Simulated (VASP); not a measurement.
# K2NaMoBr6 in VASP: a series of runs, part 2 of 2

VASP 6.6.1. Earlier steps stand in the parts before.

### 3 Single point, r2SCAN

This run uses another cell than the first one, of 31.72 Å³/atom.

Contents of POSCAR:

```
K2NaMoBr6
1.0
    0.0000000000      5.3726623756      5.3726623756
    5.4936560000      0.0000000000      5.3726623756
    5.4936560000      5.3726623756      0.0000000000
K Na Mo Br
2 1 1 6
Direct
    0.7500000000      0.7500000000      0.7500000000
    0.2500000000      0.2500000000      0.2500000000
    0.5000000000      0.5000000000      0.5000000000
    0.0000000000      0.0000000000      0.0000000000
    0.7646192764      0.2353807236      0.2353807236
    0.2385855581      0.2385855581      0.7614144419
    0.7614144419      0.7614144419      0.2385855581
    0.2385855581      0.7614144419      0.2385855581
    0.7614144419      0.2385855581      0.7614144419
    0.2353807236      0.7646192764      0.7646192764
```

Contents of INCAR.step1:

```
SYSTEM = K2NaMoBr6
ALGO = Normal
EDIFF = 1E-5
ENCUT = 550
GGA = PE
GGA_COMPAT = .FALSE.
ISMEAR = -1
LASPH = .TRUE.
LCHARG = .FALSE.
LREAL = .FALSE.
LWAVE = .TRUE.
NBANDS = 52
NELM = 120
PREC = Accurate
SIGMA = 0.1
```

Contents of INCAR.step2:

```
SYSTEM = K2NaMoBr6
ALGO = Normal
EDIFF = 1E-6
ENCUT = 550
GGA_COMPAT = .FALSE.
ISIF = 2
ISMEAR = -1
ISTART = 1
LASPH = .TRUE.
LCHARG = .TRUE.
LELF = .TRUE.
LMIXTAU = .TRUE.
LREAL = .FALSE.
LVHAR = .TRUE.
LWAVE = .FALSE.
METAGGA = R2SCAN
NBANDS = 52
NELM = 120
PREC = Accurate
SIGMA = 0.1
```

Contents of KPOINTS:

```
k-points
0
G
  4 4 4
  0 0 0
```

Potentials or basis: VASP PAW PBE potentials, release 64 (K_sv, Na_pv, Mo_sv, Br).

Launch:

```sh
$ cat potpaw_PBE.64/K_sv/POTCAR potpaw_PBE.64/Na_pv/POTCAR potpaw_PBE.64/Mo_sv/POTCAR potpaw_PBE.64/Br/POTCAR > POTCAR
$ cp INCAR.step1 INCAR
$ mpirun -np 1 vasp_std > vasp.out
$ cp INCAR.step2 INCAR
$ mpirun -np 1 vasp_std > vasp.out
```

OUTCAR:

```text
SYSTEM = K2NaMoBr6
   EDIFF = 1E-6
   ENCUT = 550
   ISIF = 2
   ISMEAR = -1
   ISTART = 1
   LASPH = .TRUE.
   LREAL = .FALSE.
   METAGGA = R2SCAN
   NELM = 120
   PREC = Accurate

 ion  position               nearest neighbor table
   1  0.750  0.750  0.750-
   2  0.250  0.250  0.250-
   3  0.500  0.500  0.500-
   4  0.000  0.000  0.000-   6 2.56   7 2.56   8 2.56   9 2.56   5 2.59  10 2.59
   5  0.765  0.235  0.235-   4 2.59
   6  0.239  0.239  0.761-   4 2.56
   7  0.761  0.761  0.239-   4 2.56
   8  0.239  0.761  0.239-   4 2.56
   9  0.761  0.239  0.761-   4 2.56
  10  0.235  0.765  0.765-   4 2.59

  LATTYP: Found a body centered tetragonal cell.
 ALAT       =     7.5980919976
 C/A-ratio  =     1.4460619855

  Lattice vectors:

 A1 = (   5.4936560000,   0.0000000000,   5.3726623756)
 A2 = (   5.4936560000,   0.0000000000,  -5.3726623756)
 A3 = (  -5.4936560000,   5.3726623756,   0.0000000000)

[... 182 lines left out ...]
 fundamental gap:      0.0121562341
 Fermi energy:         1.7312751612

 k-point     1 :       0.0000    0.0000    0.0000
  band No.  band energies     occupation
      1     -61.7541      2.00000
      2     -35.1433      2.00000
      3     -35.1433      2.00000
      4     -35.1091      2.00000
      5     -30.5472      2.00000
      6     -30.5468      2.00000
[... 704 lines left out ...]
     51       7.8081      0.00000
     52       7.8901      0.00000

------------------------ aborting loop because EDIFF is reached ----------------------------------------

  FORCE on cell =-STRESS in cart. coord.  units (eV):
  Direction    XX          YY          ZZ          XY          YZ          ZX
  --------------------------------------------------------------------------------------
  -------------------------------------------------------------------------------------
  Total       -1.4211482     -0.0513790     -0.0513790      0.0000000      0.0000000      0.0000000
  in kB       -7.1792555     -0.2595528     -0.2595528      0.0000000      0.0000000      0.0000000
  external PRESSURE =      -2.5661203 kB  Pullay stress =       0.0000000 kB

 VOLUME and BASIS-vectors are now :
 -----------------------------------------------------------------------------
  energy-cutoff  :      550.00
  volume of cell :      317.15
      direct lattice vectors                 reciprocal lattice vectors
     0.000000000  5.372662376  5.372662376    -0.091014072  0.093063730  0.093063730
     5.493656000  0.000000000  5.372662376     0.091014072 -0.093063730  0.093063730
     5.493656000  5.372662376  0.000000000     0.091014072  0.093063730 -0.093063730

 POSITION                                       TOTAL-FORCE (eV/Angst)
 -----------------------------------------------------------------------------------
      8.24048      8.05899      8.05899        -0.000000     -0.000000      0.000000
      2.74683      2.68633      2.68633        -0.000000     -0.000000     -0.000000
      5.49366      5.37266      5.37266        -0.000000     -0.000000     -0.000000
      0.00000      0.00000      0.00000        -0.000000     -0.000000     -0.000000
      2.58620      5.37266      5.37266         0.021733     -0.000000      0.000000
      5.49366      5.37266      2.56368        -0.000000     -0.000000      0.019042
      5.49366      5.37266      8.18165        -0.000000     -0.000000     -0.019042
      5.49366      2.56368      5.37266        -0.000000      0.019042      0.000000
      5.49366      8.18165      5.37266        -0.000000     -0.019042      0.000000
      8.40111      5.37266      5.37266        -0.021733     -0.000000      0.000000
 -----------------------------------------------------------------------------------
    total drift:                                0.000000      0.000000      0.000000

  FREE ENERGIE OF THE ION-ELECTRON SYSTEM (eV)
  ---------------------------------------------------
  free  energy   TOTEN  =      -134.0792199031 eV

  energy  without entropy=     -133.7309694765  energy(sigma->0) =     -133.90509469
```

OSZICAR.step1:

```text
N       E                     dE             d eps       ncg     rms          rms(c)
DAV:   1     0.743605005320E+03    0.74361E+03   -0.36909E+04  1352   0.145E+03
DAV:   2     0.315836292608E+02   -0.71202E+03   -0.68710E+03  1660   0.372E+02
DAV:   3    -0.346923216647E+02   -0.66276E+02   -0.65417E+02  1868   0.111E+02
DAV:   4    -0.366391204206E+02   -0.19468E+01   -0.19342E+01  1696   0.208E+01
DAV:   5    -0.367523917615E+02   -0.11327E+00   -0.11321E+00  2232   0.354E+00    0.138E+01
DAV:   6    -0.354874162954E+02    0.12650E+01   -0.58534E+00  1448   0.872E+00    0.660E+00
DAV:   7    -0.353172762536E+02    0.17014E+00   -0.89928E-01  1476   0.413E+00    0.372E+00
DAV:   8    -0.352844180079E+02    0.32858E-01   -0.15685E-01  1728   0.160E+00    0.121E+00
DAV:   9    -0.352872253827E+02   -0.28074E-02   -0.27128E-02  1988   0.646E-01    0.297E-01
DAV:  10    -0.352871522488E+02    0.73134E-04   -0.55754E-03  1692   0.262E-01    0.851E-02
DAV:  11    -0.352873438124E+02   -0.19156E-03   -0.87375E-04  1652   0.135E-01    0.572E-02
DAV:  12    -0.352873531922E+02   -0.93798E-05   -0.14961E-04  1632   0.566E-02    0.169E-02
DAV:  13    -0.352873582797E+02   -0.50875E-05   -0.36121E-05  1484   0.226E-02
   1 F= -.35287358E+02 E0= -.35115691E+02  d E =-.343334E+00
```

Wall time 12 min (1 thread of Intel Xeon 6975P-C (Granite Rapids), shared host); peak memory 0.67 GiB.

What came out:

```yaml
Free_energy: -134.0792 eV
Pressure: -0.3 GPa
Largest_force: 0.022 eV/Å
Band_gap_on_the_k_mesh: zero (an odd number of electrons rules out a gap without spin polarisation)
```

Forces on the atoms (eV/Å):
```
K    0.000  0.000  0.000
K    0.000  0.000  0.000
Na   0.000  0.000  0.000
Mo   0.000  0.000  0.000
Br   0.022  0.000  0.000
Br   0.000  0.000  0.019
Br   0.000  0.000 -0.019
Br   0.000  0.019  0.000
Br   0.000 -0.019  0.000
Br  -0.022  0.000  0.000
```

Levels at points of the mesh, in eV from the Fermi level:
```
           k point  band 38  band 39  band 40  band 41  band 42  band 43
(0.00, 0.00, 0.00)    -2.33    -2.27    -0.20    -0.20    -0.20     2.48
(0.50, 0.00, 0.00)    -2.73    -2.59    -0.10     0.01     0.01     2.20
(0.50, 0.50, 0.00)    -2.86    -2.34    -0.22     0.20     0.24     1.49
(0.00, 0.50, 0.50)    -2.85    -2.29    -0.22     0.20     0.20     1.49
```

Caveat: the PAW data sets were made with another functional, which shifts forces and pressure a little; an odd number of electrons without spin polarisation forces a metal; a magnetic or distorted state may lie lower.
